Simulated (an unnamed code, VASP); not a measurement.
**TaTeS: VASP beside the unnamed code**

Wanted: the spread between two codes on one cell, functional and k mesh. The cell is invented: As first built, before any earlier steps moved the atoms: it takes the TaSeS structure with some of its atoms replaced by other elements, volume scaled by an estimate. It may not be a known or stable phase. The cell is a member of a volume series, scaled by 0.94 from a relaxed one, so a pressure remains.

Program: the unnamed code. Level of theory: plane waves, with VASP 6.6.1 beside it; single point at BLYP. Results are calculated unless marked as measured.

### Step 1. The structure

Symmetry: P3m1, No. 156, trigonal system. The conventional cell has a = 3.581 Å, b = 3.581 Å, c = 8.563 Å, α = 90.00°, β = 90.00°, γ = 120.00°. Nearest to Ta lie 3 S at 2.46 Å and 3 Te at 2.81 Å. Nearest to Te lie 3 Ta at 2.81 Å. Nearest to S lie 3 Ta at 2.46 Å. As first built, before any earlier steps moved the atoms: sites of the TaSeS structure (space group 156) filled with other elements, volume scaled by an estimate. Farther neighbours and most contacts between anions are not listed.

Coordinates:

```xyz
3
Lattice="3.5808 0.0000 0.0000 -1.7904 3.1010 0.0000 0.0000 0.0000 8.5634" Properties=species:S:1:pos:R:3 pbc="T T T"
Ta    0.0000    0.0000    0.1872
Te    1.7904    1.0337    6.8525
S     0.0000    2.0674    1.5237
```

### Step 2. VASP: single point, BLYP

A single point gives forces, pressure and levels at one fixed geometry, so differences don't come from the geometry; what else differs is listed under the comparison.

Lines of VASP's logs that name or quote its potential files are left out.

The input, INCAR:

```
SYSTEM = TaTeS
PREC = Accurate
ENCUT = 400
EDIFF = 1E-06
NELM = 100
ISMEAR = -1
SIGMA = 0.05
LREAL = .FALSE.
ALGO = Normal
GGA = B5
ALDAX = 1
AGGAX = 1
AGGAC = 1
ALDAC = 0
NBANDS = 17
LORBIT = 11
LWAVE = .FALSE.
LCHARG = .FALSE.
ISIF = 2
```

The input, POSCAR:

```
TaTeS
1.0
    3.5807689461      0.0000000000      0.0000000000
   -1.7903844730      3.1010363307      0.0000000000
    0.0000000000      0.0000000000      8.5634396072
Ta Te S
1 1 1
Direct
    0.0000000000      0.0000000000      0.0218637204
    0.6666666700      0.3333333300      0.8002057846
    0.3333333300      0.6666666700      0.1779304949
```

The input, KPOINTS:

```
Automatic mesh
0
Gamma
8 8 3
0 0 0
```

PAW data sets: Ta_pv, Te and S (PBE family, release 64).

Launch:

```sh
> mpirun -np 1 vasp_std
```

Numbers of over 12 decimals in the logs are rounded to 6 here.

The program printed:

```text
[banner, memory and clock lines left out]
running    1 mpi-ranks, on    1 nodes
 distrk:  each k-point on    1 cores,    1 groups
 distr:  one band on    1 cores,    1 groups

 POSCAR found type information on POSCAR TaTeS
 POSCAR found :  3 types and       3 ions
|                                                                             |
|               ----> ADVICE to this user running VASP <----                  |
|                                                                             |
|     You enforced a specific xc type in the INCAR file but a different       |
|     [... a line on the potential file left out ...]
|     I HOPE YOU KNOW WHAT YOU ARE DOING!                                     |
|                                                                             |

 LDA part: xc-table for (Slater(with rela. corr.)+VWN5), standard interpolation
 POSCAR, INCAR and KPOINTS ok, starting setup
 FFT: planning ... GRIDC
 FFT: planning ... GRID_SOFT
 FFT: planning ... GRID
 WAVECAR not read
 entering main loop
       N       E                     dE             d eps       ncg     rms          rms(c)
DAV:   1     0.112669740017E+03    0.11267E+03   -0.93622E+03   922   0.935E+02
DAV:   2    -0.131147882816E+02   -0.12578E+03   -0.12368E+03  1091   0.228E+02
DAV:   3    -0.196979636827E+02   -0.65832E+01   -0.65005E+01  1167   0.496E+01
DAV:   4    -0.198182553383E+02   -0.12029E+00   -0.12015E+00  1284   0.697E+00
DAV:   5    -0.198196477134E+02   -0.13924E-02   -0.13922E-02  1221   0.641E-01    0.157E+01
DAV:   6    -0.185853647815E+02    0.12343E+01   -0.69694E+00  1011   0.149E+01    0.878E+00
DAV:   7    -0.184640899959E+02    0.12127E+00   -0.14930E+00  1041   0.557E+00    0.416E+00
DAV:   8    -0.184344186484E+02    0.29671E-01   -0.20747E-01  1114   0.277E+00    0.973E-01
DAV:   9    -0.184333523834E+02    0.10663E-02   -0.10847E-02  1124   0.665E-01    0.369E-01
DAV:  10    -0.184331144092E+02    0.23797E-03   -0.31767E-03  1029   0.349E-01    0.101E-01
DAV:  11    -0.184331433787E+02   -0.28970E-04   -0.26445E-04  1040   0.979E-02    0.498E-02
DAV:  12    -0.184331570875E+02   -0.13709E-04   -0.89303E-05  1033   0.603E-02    0.259E-02
DAV:  13    -0.184331570794E+02    0.80333E-08   -0.54741E-05   924   0.459E-02    0.120E-02
DAV:  14    -0.184331564635E+02    0.61597E-06   -0.85985E-06  1160   0.164E-02
   1 F= -.18433156E+02 E0= -.18419249E+02  d E =-.278152E-01
```

From OUTCAR (step 2):

```text
ion  position               nearest neighbor table
   1  0.000  0.000  0.022-   3 2.46   3 2.46   3 2.46   2 2.81   2 2.81   2 2.81
   2  0.667  0.333  0.800-   1 2.81   1 2.81   1 2.81
   3  0.333  0.667  0.178-   1 2.46   1 2.46   1 2.46

  LATTYP: Found a hexagonal cell.
 ALAT       =     3.5807689461
 C/A-ratio  =     2.3915085659

 Subroutine GETGRP returns: Found  6 space group operations
 (whereof  6 operations were pure point group operations)

The static configuration has the point symmetry C_3v.

 Found     25 irreducible k-points:

   k-points           NKPTS =     25   k-points in BZ     NKDIM =     25   number of bands    NBANDS=     17

   dimension x,y,z NGX =    24 NGY =   24 NGZ =   56
   dimension x,y,z NGXF=    48 NGYF=   48 NGZF=  112

   ENCUT  =  400.0 eV  29.40 Ry    5.42 a.u.   5.84  5.84 13.96*2*pi/ulx,y,z

   NELECT =      23.0000    total number of electrons

 k-points in reciprocal lattice and weights: Automatic mesh
   0.00000000  0.00000000  0.00000000       0.005
   0.12500000 -0.00000000  0.00000000       0.031
   0.25000000 -0.00000000  0.00000000       0.031
   0.37500000  0.00000000  0.00000000       0.031
   0.50000000 -0.00000000  0.00000000       0.016
   0.12500000  0.12500000  0.00000000       0.031
   0.25000000  0.12500000  0.00000000       0.062
   0.37500000  0.12500000  0.00000000       0.062
   0.25000000  0.25000000  0.00000000       0.031
[...]
0.25000000  0.25000000  0.33333333       0.062
   0.37500000  0.25000000  0.33333333       0.062

 average (electrostatic) potential at core
       1 -40.3223       2 -91.0684       3 -88.2565

 E-fermi :   3.7626

 k-point     1 :       0.0000    0.0000    0.0000
  band No.  band energies     occupation
    ...
      7      -0.1733      2.00000
      8      -0.1733      2.00000
      9       1.1865      2.00000
     10       3.7189      1.41135
     11       3.7189      1.41134
     12       4.0959      0.00254
     13       4.0959      0.00254
     14       4.3097      0.00004
     15       7.2333      0.00000
     16       7.7735      0.00000
    ...

 k-point     2 :       0.1250   -0.0000    0.0000
  band No.  band energies     occupation
    ...
      7      -0.5991      2.00000
      8      -0.1068      2.00000
      9       1.5095      2.00000
     10       2.3729      2.00000
     11       3.0401      2.00000
     12       3.8748      0.19189
     13       4.7870      0.00000
     14       4.8658      0.00000
     15       6.9906      0.00000
     16       7.5963      0.00000
    ...

 k-point     3 :       0.2500   -0.0000    0.0000
  band No.  band energies     occupation
    ...
      8      -0.0170      2.00000
      9       0.3596      2.00000
     10       1.7463      2.00000
     11       2.5426      2.00000
     12       3.4329      1.99727
     13       5.0397      0.00000
     14       5.2447      0.00000
     15       7.0518      0.00000
     16       7.5580      0.00000
     17       8.6897      0.00000

  Total        2.6702296      2.6702286      2.7597936      0.0000000     -0.0000000      0.0000000
  in kB       44.9912221     44.9912064     46.5003047      0.0000000     -0.0000000      0.0000000
  external PRESSURE =      45.4942444 kB  Pullay stress =       0.0000000 kB

  energy-cutoff  :      400.00
  volume of cell :       95.09
      direct lattice vectors                 reciprocal lattice vectors
     3.580768946  0.000000000  0.000000000     0.279269625  0.161236421  0.000000000
    -1.790384473  3.101036331  0.000000000     0.000000000  0.322472842  0.000000000
     0.000000000  0.000000000  8.563439607     0.000000000  0.000000000  0.116775507

 POSITION                                       TOTAL-FORCE (eV/Angst)
 -----------------------------------------------------------------------------------
      0.00000      0.00000      0.18723         0.000000      0.000000      0.059122
      1.79038      1.03368      6.85251         0.000000      0.000000     -0.871045
     -0.00000      2.06736      1.52370        -0.000000      0.000000      0.811923
 -----------------------------------------------------------------------------------
    total drift:                                0.000004      0.000000     -0.000254

  FREE ENERGIE OF THE ION-ELECTRON SYSTEM (eV)
  ---------------------------------------------------
  free  energy   TOTEN  =       -18.4331564635 eV

  energy  without entropy=      -18.4053412363  energy(sigma->0) =      -18.41924885

 total charge
# of ion       s       p       d       tot
------------------------------------------
    1        0.290   6.162   2.329   8.781
    2        1.400   2.030   0.053   3.484
    3        1.354   2.412   0.000   3.766
--------------------------------------------------
tot          3.044  10.604   2.382  16.030

[... 3 further parts left out ...]
```

The scan keeps the cell's shape and the fractional positions fixed.

### Step 3. The unnamed code: single point, BLYP

The unnamed code runs on its default PAW (the set named soft_2) files.

The same cell, functional (in two slightly different forms), mesh and smearing now go to the unnamed code, which takes its cutoff from its data sets.

The input, input.yaml:

```yaml
crystal:
  lattice:
    - [3.5807689461, 0.0, 0.0]
    - [-1.790384473, 3.1010363307, 0.0]
    - [0.0, 0.0, 8.5634396072]
  atoms:
    - { symbol: Ta, position: [0.0, 0.0, 0.0218637204] }
    - { symbol: Te, position: [0.66666667, 0.33333333, 0.8002057846] }
    - { symbol: S, position: [0.33333333, 0.66666667, 0.1779304949] }
hamiltonian:
  xc: blyp
  pseudopotentials: { kind: paw }
kpoints:
  mp_grid: { grid: [8, 8, 3] }
scf:
  occupations: { method: fermi_dirac, width: 0.05 }
  n_extra_bands: 4
output:
  forces: true
  stress: true
  eigenvalues: true
```

Launch:

```sh
> dft run input.yaml --threads 2 --pin off --max-ram 4608MiB --backend cpu --events-out ev --progress --plain --runs-dir out
```

The program printed:

```text
scf.n_extra_bands = 4 over 18 filled bands (N_el = 35.0): the run solves 22 bands
Engine: dft, aarch64-unknown-linux-gnu
Pseudopotentials: kind: paw
Pseudopotential: Ta, paw, valence charge 13, recommended cutoff 420 eV (normal), Ta.paw
Pseudopotential: Te, paw, valence charge 16, recommended cutoff 420 eV (normal), Te.paw
Pseudopotential: S, paw, valence charge 6, recommended cutoff 420 eV (normal), S.paw
Functional definition: BLYP
  parameter beta = 0.0042
  parameter a = 0.04918
  parameter b = 0.132
  parameter c = 0.2533
  parameter d = 0.349
  exchange = b88_x(beta = beta)
  correlation = lyp_c(a = a, b = b, c = c, d = d)
Crystal: 3 atoms, lattice volume = 95.089 Å³
Basis set: ecut = 420 eV, 1835 PW (Γ), exchange–correlation on 48×48×120 points (8 copies of the dense FFT grid, shifted against one another)
Bands: 22, of which v1, the nominal top of the filled ones, is band 18 counted from 1 (17 counted from 0)
Symmetry: 6 space group operations
Space group: P3m1 (ITA 156), of the structure as read, at distance tolerance 4.6e-5 Å
k-points: 25 of 192 (time reversal used)
Non-local potential: Ta, projectors of the file, l = 0: 3, l = 1: 2, l = 2: 2, l = 3: 1
Non-local potential: Te, projectors of the file, l = 0: 2, l = 1: 2, l = 2: 2, l = 3: 2
Non-local potential: S, projectors of the file, l = 0: 2, l = 1: 2, l = 2: 2
PAW form: soft (Blöchl's): semilocal exchange-correlation on the pseudo side does not see the compensation charge
PAW frozen core: Ta, regenerated for the run's functional, and the local potential with it (the file was generated under x = pbe(κ = 0.804, μ = 0.219515), c = pbe(β = 0.066725))
PAW frozen core: Te, regenerated for the run's functional, and the local potential with it (the file was generated under x = pbe(κ = 0.804, μ = 0.219515), c = pbe(β = 0.066725))
PAW frozen core: S, regenerated for the run's functional, and the local potential with it (the file was generated under x = pbe(κ = 0.804, μ = 0.219515), c = pbe(β = 0.066725))
PAW one-centre angular grid: Ta, 590 points (default); XC on 64 Gauss nodes
PAW one-centre angular grid: Te, 590 points (default); XC on 64 Gauss nodes
PAW one-centre angular grid: S, 110 points (default); XC on 64 Gauss nodes
Initial density: superposition of atomic densities (neutral atoms: chi_scale 0, normalization atom), corrected by the library's trained network
Initial wavefunctions: pseudopotential atomic-orbital guess
Functional: x = b88, c = lyp
SCF iter   1: F=—  HF=-17861.862811 eV  |F-HF|=—  |Δ(HF+E_count)|=         —  Δρ=7.00e-3  dr2=1.28e-1  ethr=1.77e-3  ⟨swp⟩=6.2  Hψ=2814  notcnv=0
preconditioner: auto → LDOS  [metal: Δε(μ)=0.122 eV  Ē_g=7.819 eV  σ=0.050 eV  W_gap=0.48  n_scr=24 (ndim 8)  ℏωp=15.7 eV  f_vac=0.266  D(μ)=3.69/eV (n_scr^D=36)  β→1.0]
SCF iter   2: F=—  HF=-17861.836181 eV  |F-HF|=—  |Δ(HF+E_count)|=   2.66e-2  Δρ=2.45e-3  dr2=1.24e-2  ethr=3.66e-4  ⟨swp⟩=2.1  Hψ=1000  notcnv=0
SCF iter   3: F=—  HF=-17861.836130 eV  |F-HF|=—  |Δ(HF+E_count)|=   5.13e-5  Δρ=1.08e-3  dr2=3.22e-3  ethr=3.54e-5  ⟨swp⟩=2.0  Hψ=867  notcnv=0
SCF iter   4: F=—  HF=-17861.835680 eV  |F-HF|=—  |Δ(HF+E_count)|=   4.49e-4  Δρ=3.54e-4  dr2=2.76e-4  ethr=9.20e-6  ⟨swp⟩=2.2  Hψ=798  notcnv=0
SCF iter   5: F=—  HF=-17861.835631 eV  |F-HF|=—  |Δ(HF+E_count)|=   4.92e-5  Δρ=1.66e-4  dr2=3.08e-5  ethr=7.90e-7  ⟨swp⟩=2.0  Hψ=942  notcnv=0
SCF iter   6: F=—  HF=-17861.835580 eV  |F-HF|=—  |Δ(HF+E_count)|=   5.11e-5  Δρ=5.76e-5  dr2=5.30e-6  ethr=8.81e-8  ⟨swp⟩=2.0  Hψ=964  notcnv=0
SCF iter   7: F=—  HF=-17861.835580 eV  |F-HF|=—  |Δ(HF+E_count)|=   3.71e-7  Δρ=2.15e-5  dr2=5.02e-7  ethr=1.51e-8  ⟨swp⟩=2.0  Hψ=910  notcnv=0
SCF iter   8: F=-17861.835580 eV  HF=-17861.835580 eV  |F-HF|=4.36e-8  |Δ(HF+E_count)|=   2.95e-8  Δρ=6.44e-6  dr2=7.74e-8  ethr=2.86e-10  ⟨swp⟩=7.0  Hψ=2604  notcnv=0
SCF 1 converged in 8 iterations: F = -17861.835580 eV  dr2 = 7.74e-8
  greatest PAW one-centre occupation: 1.000 electrons in one spin orbital (limit 2), on the Ta atom at site 0 (counted from 0), in its partial waves of l = 0
SCF converged after 8 iterations
Free energy (F): -17861.835580 eV
Harris-Foulkes:  -17861.835580 eV  (|F-HF|=4.36e-8)
Internal energy: -17861.807833 eV  (E = F + TS)
E sigma→0 (E₀):  -17861.821707 eV
Entropy (-TS):   -0.027747 eV (-9.249 meV/atom)
Fermi energy:    7.497298 eV
--- Per-component energies (eV) ---
  E_band       = -550.186804
  E_kinetic    = 656.578658
  E_local      = -4782.449463  (includes V_loc(G=0)·N_el)
  E_nonlocal   = -268.977667
  E_hartree    = 2363.907148
  E_xc         = -434.329705
  E_vxc        = -387.497084  (∫ρ·V_xc dr)
  E_paw        = -13711.484407  (= ΣΔE_a)
  E_vpaw       = -495.666752  (= ΣTr[D̂ρ^β])
  E_aug_tail   = -0.000038  (compensation charges beyond the density's cutoff)
  E_ewald      = -1685.277234
  E_core_change = 0.224873  (= ΣΔE_core)
  E_smearing   = -0.027747  (= −TS)
  E_closure    = -0.000000  (closes the sum)
  Σ components = -17861.835580   (vs F -17861.835580, Δ=0.00e0)
--- Forces (eV/Å), atoms counted from 1 ---
  atom   1  Ta     0.00000000    -0.00000000     0.01895636
  atom   2  Te     0.00000000    -0.00000000    -0.78499520
  atom   3  S     -0.00000000     0.00000000     0.76609033
  max |Σ_I F_I| component: 5.15e-5 eV/Å
--- Stress (GPa, compression-positive) ---
        4.236702       0.000000       0.000000
        0.000000       4.236702      -0.000000
        0.000000      -0.000000       4.318056
  P = ⅓ Tr σ = 4.2638 GPa (42.638 kbar)
--- Band table (eV; the first three rows and the last of 25) ---
  k-point 0: bands = [... 14 lower, 4.9134, 7.4596, 7.4596, 7.8198, 7.8198, 8.0449, 10.9476, 11.4880]
  k-point 1: bands = [... 14 lower, 4.7655, 7.4595, 7.4595, 7.8185, 7.8185, 8.1617, 11.3496, 11.4932]
  k-point 2: bands = [... 14 lower, 5.2378, 6.1051, 6.7770, 7.6113, 8.5135, 8.5918, 10.7106, 11.3146]
  k-point 24: bands = [... 14 lower, 3.9205, 4.1911, 4.6471, 8.0621, 8.7830, 8.9574, 10.7463, 11.6593]
```

The job ended after 5 s (2 threads of Arm Neoverse N1, shared host; peak memory 0.35 GiB).

The column dr2 measures how far the density is from self-consistency, as an energy; F and HF (Harris–Foulkes) agree once it is small.

The run ends at a pressure of 4.26 GPa, with forces up to 0.78 eV/Å.

### Step 4. Side by side

Known differences besides the PAW data sets themselves: the data sets hold 35 valence electrons in the unnamed code (default PAW (the set named soft_2) files) and 23 in VASP; the cutoff is 420 eV in the unnamed code and 400 eV in VASP; the unnamed code makes its cores anew for this functional, VASP keeps those of its PBE data sets; VASP leaves aspherical gradient terms in its spheres out (LASPH is not set), the unnamed code keeps them; VASP's log shows a relativistic correction to its local exchange, the unnamed code's none. Total energies have different zeros and are not compared.

Both answers:

```csv
quantity,unnamed code,VASP,difference
pressure (GPa),4.26,4.55,-0.29
```

Forces (eV/Å; atoms numbered as in POSCAR):

```csv
atom,"unnamed code x, y, z","VASP x, y, z"
Ta1,"0.000, 0.000, 0.019","0.000, 0.000, 0.059"
Te2,"0.000, 0.000, -0.785","0.000, 0.000, -0.871"
S3,"0.000, 0.000, 0.766","0.000, 0.000, 0.812"
```

The forces differ by 35 meV/Å r.m.s., which is 8.8 % of the r.m.s. force of 0.40 eV/Å (both taken over all components).

### Step 5. Looking for the cause

The difference is large enough to ask for its cause, so further runs change the set-up of one program at a time, as the table lists.

```csv
run,r.m.s. force difference (% of the r.m.s. force)
as above,8.8
The unnamed code's larger PAW set (cutoff 640 eV),8.2
norm-conserving potentials (cutoff 1120 eV),9.4
```

Wall times of the further runs, in the table's order: the unnamed code 15 s and the unnamed code 28 s, on 2 threads of Arm Neoverse N1, shared host.

### Step 6. VASP: single point, BLYP

With cell and atoms fixed, the geometry can't cause a difference; cores, projectors, grids and the points listed under the comparison can. The cell compared in this pair holds 99.14 Å³, against 95.09 Å³ for the pair before.

INCAR is that of step 2.

The input, POSCAR:

```
TaTeS
1.0
    3.6308561177      0.0000000000      0.0000000000
   -1.8154280588      3.1444130861      0.0000000000
    0.0000000000      0.0000000000      8.6832235071
Ta Te S
1 1 1
Direct
    0.0000000000      0.0000000000      0.0218637204
    0.6666666700      0.3333333300      0.8002057846
    0.3333333300      0.6666666700      0.1779304949
```

KPOINTS is that of step 2.

Launch:

```sh
> mpirun -np 1 vasp_std
```

The program printed:

```text
[banner, memory and clock lines left out]
running    1 mpi-ranks, on    1 nodes
[...]
[... a notice as in an earlier step ...]

 LDA part: xc-table for (Slater(with rela. corr.)+VWN5), standard interpolation
 POSCAR, INCAR and KPOINTS ok, starting setup
[...]
entering main loop
       N       E                     dE             d eps       ncg     rms          rms(c)
DAV:   1     0.108353838258E+03    0.10835E+03   -0.95009E+03   970   0.933E+02
DAV:   2    -0.133276809336E+02   -0.12168E+03   -0.11958E+03  1100   0.223E+02
DAV:   3    -0.198870419525E+02   -0.65594E+01   -0.65100E+01  1156   0.490E+01
DAV:   4    -0.200179112367E+02   -0.13087E+00   -0.13072E+00  1314   0.704E+00
[...]
DAV:  12    -0.185074690658E+02   -0.95213E-05   -0.11487E-04  1090   0.648E-02    0.265E-02
DAV:  13    -0.185074665053E+02    0.25605E-05   -0.24842E-05   953   0.330E-02    0.121E-02
DAV:  14    -0.185074661790E+02    0.32636E-06   -0.79573E-06  1101   0.145E-02
   1 F= -.18507466E+02 E0= -.18492898E+02  d E =-.291364E-01
```

Parts of OUTCAR (step 6):

```text
  Total        0.8287821      0.8287818      0.8898404      0.0000000     -0.0000000      0.0000000
  in kB       13.3943408     13.3943362     14.3811325      0.0000000     -0.0000000      0.0000000
  external PRESSURE =      13.7232698 kB  Pullay stress =       0.0000000 kB

 POSITION                                       TOTAL-FORCE (eV/Angst)
 -----------------------------------------------------------------------------------
      0.00000      0.00000      0.18985        -0.000000      0.000000      0.019672
      1.81543      1.04814      6.94837         0.000000      0.000000     -0.272582
     -0.00000      2.09628      1.54501        -0.000000      0.000000      0.252911
 -----------------------------------------------------------------------------------
    total drift:                                0.000004     -0.000000     -0.000428

  FREE ENERGIE OF THE ION-ELECTRON SYSTEM (eV)
  ---------------------------------------------------
  free  energy   TOTEN  =       -18.5074661790 eV

  energy  without entropy=      -18.4783297394  energy(sigma->0) =      -18.49289796

[... 1 part as in an earlier step ...]

[... 2 further parts left out ...]
[key lines of the parts left out:]
E-fermi :   3.4341
```

The run ends at a pressure of 1.37 GPa, with forces up to 0.27 eV/Å.

(Continued in part 2 of 2.)

[Lines on the potential files, build, host, timing and source positions are cut from VASP's logs without a mark.]

[Logs are printed without paths, hosts, clocks, repeated set-up lines and the standing remarks that a program may print on its own settings, such as how far it seeks lower states.]

[Hosts, paths, dates, database ids (printed as entryN), source tags and the programs' standing remarks are cut or masked in the printed files.]
